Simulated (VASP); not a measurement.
# What goes wrong when BaAs2Pd2 is relaxed with a bad input, part 2 of 2

Some relaxations of BaAs2Pd2 get a fault in the input on purpose. Which of them show, and how? The starting structure is a computed structure from the Materials Project. The first relaxation on each setting starts from this cell expanded by 3 % in volume.

VASP 6.6.1.

Results so far: reference 20.74 Å³ an atom; the cell held fixed (ISIF = 2) 22.62 Å³ an atom.

**5. Relaxation with a cutoff far too low**

Level of this step: PBEsol; plane waves and PAW (Ba_sv, Pd, As) (VASP).

A slip made on purpose: a cutoff far too low. Against step 2 the input has PREC = Normal and ENCUT = 140 (also changed: NELM).

Input file INCAR:

```
SYSTEM = BaAs2Pd2
PREC = Normal
ENCUT = 140
EDIFF = 1E-06
NELM = 60
ISMEAR = 1
SIGMA = 0.15
LREAL = .FALSE.
ALGO = Normal
GGA = PS
NBANDS = 26
LASPH = .TRUE.
LORBIT = 11
LWAVE = .FALSE.
LCHARG = .FALSE.
KPAR = 8
IBRION = 2
NSW = 50
ISIF = 3
EDIFFG = -0.006
```

Input file POSCAR:

```
BaAs2Pd2
1.0
    0.0000000000     -4.5758925811      0.0000000000
   -4.5758925811      0.0000000000      0.0000000000
    2.2879462906     -2.2879462906     -5.4010155429
Ba Pd As
1 2 2
Direct
    0.0000000000      0.0000000000      0.0000000000
    0.7500000000      0.7500000000      0.5000000000
    0.2500000000      0.2500000000      0.5000000000
    0.3680680000      0.6319320000      0.2638640000
    0.6319320000      0.3680680000      0.7361360000
```

Input file KPOINTS:

```
Automatic mesh
0
Gamma
8 8 8
0 0 0
```

Potentials, in the order of the species: Ba_sv, Pd and As (PBE family, release 64).

Command:

```
> mpirun -np 8 vasp_std
```

Log:

```text
[... set-up lines as in an earlier step ...]
 entering main loop
       N       E                     dE             d eps       ncg     rms          rms(c)
DAV:   1     0.700821548447E+02    0.70082E+02   -0.82242E+03  3330   0.474E+02
DAV:   2    -0.257361312623E+02   -0.95818E+02   -0.92960E+02  3886   0.134E+02
DAV:   3    -0.293471609083E+02   -0.36110E+01   -0.35658E+01  4102   0.247E+01
DAV:   4    -0.294128822177E+02   -0.65721E-01   -0.65529E-01  4108   0.311E+00
[...]
DAV:  13    -0.229657120124E+02   -0.41624E-05   -0.73343E-05  3668   0.440E-02    0.984E-03
DAV:  14    -0.229657103398E+02    0.16726E-05   -0.91576E-06  3754   0.155E-02    0.521E-03
DAV:  15    -0.229657106353E+02   -0.29552E-06   -0.73819E-07  2008   0.398E-03
   1 F= -.22965711E+02 E0= -.22964753E+02  d E =-.229657E+02
[...]
-----------------------------------------------------------------------------
|                                                                             |
|     EEEEEEE  RRRRRR   RRRRRR   OOOOOOO  RRRRRR      ###     ###     ###     |
[...]
|     EEEEEEE  R     R  R     R  OOOOOOO  R     R     ###     ###     ###     |
|                                                                             |
|     Orbital orthonormalization failed in the inversion of matrix            |
|     LAPACK: Routine ZPOTRF failed! kpoint: 1 spin: 1                        |
|                                                                             |
|     Possible solutions for this issue are:                                  |
|     - Please check whether the atoms are too close to each other.           |
|     - Decreasing POTIM might help during relaxations or MDs.                |
|     - Deleting CHGCAR or WAVECAR if incompatible with the structure.        |
|     - Try calculating without symmetrizing (ISYM = 0 or ISYM = -1).         |
|     - As last resort: using a different PAW for some of the atoms.          |
|                                                                             |
|       ---->  I REFUSE TO CONTINUE WITH THIS SICK JOB ... BYE!!! <----       |
|                                                                             |
 -----------------------------------------------------------------------------

Abort(1) on node <host> (rank 0 in comm 0): application called MPI_Abort(MPI_COMM_WORLD, 1) - process 0
```

It took 35 s on 8 MPI ranks of AMD EPYC 7R43, shared host.

VASP stopped with this message: “Orbital orthonormalization failed in the inversion of matrix LAPACK: Routine ZPOTRF failed! kpoint: 1 spin: 1”.

**6. Relaxation with a loose electronic threshold**

A slip made on purpose: a loose electronic threshold. Against step 2 the input has EDIFF = 0.01 (also changed: NELM and NSW).

Changes to INCAR since step 5:

```diff
@@ -1,5 +1,5 @@
 SYSTEM = BaAs2Pd2
-PREC = Normal
-ENCUT = 140
-EDIFF = 1E-06
+PREC = Accurate
+ENCUT = 450
+EDIFF = 0.01
 NELM = 60
@@ -17,3 +17,3 @@
 IBRION = 2
-NSW = 50
+NSW = 30
 ISIF = 3
```

POSCAR is that of step 5.

KPOINTS is that of step 5.

Command:

```
> mpirun -np 8 vasp_std
```

Log:

```text
[... set-up lines as in an earlier step ...]
 entering main loop
       N       E                     dE             d eps       ncg     rms          rms(c)
[... 8 cycles as in an earlier step ...]
DAV:   9    -0.279268629737E+02    0.85901E-02   -0.32944E-02  3408   0.135E+00
   1 F= -.27926863E+02 E0= -.27925907E+02  d E =-.279269E+02
[... from here on, the cycles between the ionic steps are left out ...]
   2 F= -.28050865E+02 E0= -.28050794E+02  d E =-.124002E+00
   3 F= -.28127040E+02 E0= -.28126582E+02  d E =-.200177E+00
   5 F= -.28124773E+02 E0= -.28124475E+02  d E =-.197910E+00
   7 F= -.28126018E+02 E0= -.28125671E+02  d E =-.199155E+00
   9 F= -.28128267E+02 E0= -.28127842E+02  d E =-.224905E-02
  11 F= -.28128364E+02 E0= -.28127977E+02  d E =-.234624E-02
  13 F= -.28128327E+02 E0= -.28127950E+02  d E =-.230973E-02
  15 F= -.28130545E+02 E0= -.28130115E+02  d E =-.221720E-02
  17 F= -.28130592E+02 E0= -.28130128E+02  d E =-.477207E-04
  19 F= -.28131016E+02 E0= -.28130522E+02  d E =-.470947E-03
  21 F= -.28131188E+02 E0= -.28130690E+02  d E =-.643808E-03
  23 F= -.28131359E+02 E0= -.28130820E+02  d E =-.538464E-04
  25 F= -.28131481E+02 E0= -.28130818E+02  d E =-.175177E-03
  27 F= -.28131300E+02 E0= -.28130608E+02  d E =0.180145E-03
  29 F= -.28131311E+02 E0= -.28130624E+02  d E =0.169326E-03
  30 F= -.28131314E+02 E0= -.28130630E+02  d E =0.166473E-03
[...]
opt :   0.0011  next Energy=   -28.131316 (dE= 0.165E-03)
```

Elapsed: 3.3 min, on 8 MPI ranks; peak memory 2.6 GiB.

OUTCAR, selected parts (step 6):

```text
  Total       -0.2152980     -0.2152980     -0.1575207      0.0000000     -0.0000000      0.0000000
  in kB       -3.3173377     -3.3173377     -2.4270988      0.0000000     -0.0000000      0.0000000
  external PRESSURE =      -3.0205914 kB  Pullay stress =       0.0000000 kB

 POSITION                                       TOTAL-FORCE (eV/Angst)
 -----------------------------------------------------------------------------------
      0.00000     -0.00000     -0.00000         0.000000     -0.000000      0.000000
     -2.22776     -4.45552     -2.61899         0.000000      0.000000     -0.000000
      0.00000     -2.22776     -2.61899        -0.000000     -0.000000      0.000000
     -2.22776     -2.22776     -1.37039         0.000000     -0.000000     -0.019327
      0.00000     -4.45552     -3.86759        -0.000000      0.000000      0.019327
 -----------------------------------------------------------------------------------
    total drift:                                0.000000      0.000000      0.000000

  FREE ENERGIE OF THE ION-ELECTRON SYSTEM (eV)
  ---------------------------------------------------
  free  energy   TOTEN  =       -28.1313140425 eV

  energy  without entropy=      -28.1292610138  energy(sigma->0) =      -28.13062970

[... 1 part as in an earlier step ...]

[... 2 further parts left out ...]
[key lines of the parts left out:]
E-fermi :   6.2143
```

The relaxation used up its 30 ionic steps (NSW) before forces and stress met EDIFFG.

**7. Comparison**

```csv
run,ended,volume (Å³/atom),change (%),pressure left (GPa),core minutes
reference,converged,20.741,-,-0.01,27.5
the cell held fixed (ISIF = 2),converged,22.618,9.05,-5.01,8.53
too few electronic steps,not converged,-,-,-,19.7
a cutoff far too low,stopped by VASP,-,-,-,4.67
a loose electronic threshold,not converged,-,-,-,26.4
```

Core minutes are wall time times ranks, summed over the relaxations behind a row (those for a bulk modulus apart), on shared hosts.

**8. What came out**

```
volume of the reference                                      : 20.74 Å³/atom
volume against the reference, the cell held fixed (ISIF = 2) : +9.05 %
run with too few electronic steps                            : not converged
run with a cutoff far too low                                : stopped by VASP
run with a loose electronic threshold                        : not converged
```

What this shows: VASP stopped by itself in the run with a cutoff far too low. The runs with too few electronic steps and a loose electronic threshold didn't converge. Finished, but with signs in the output that stand out against the reference: the cell held fixed (ISIF = 2), with the volume kept at the input's, +9.1 % from the reference (signs: a stress of up to 5.7 GPa). The reference was restarted once and the runs with a slip weren't, so their cells may not have settled fully. Further runs on this material are not shown.

[Lines on the potential files, build, host, timing and source positions are cut from VASP's logs without a mark.]

[Logs are printed without paths, hosts, clocks, repeated set-up lines and the standing remarks that a program may print on its own settings, such as how far it seeks lower states.]

[Hosts, paths, dates, database ids (printed as entryN), source tags and the programs' standing remarks are cut or masked in the printed files.]
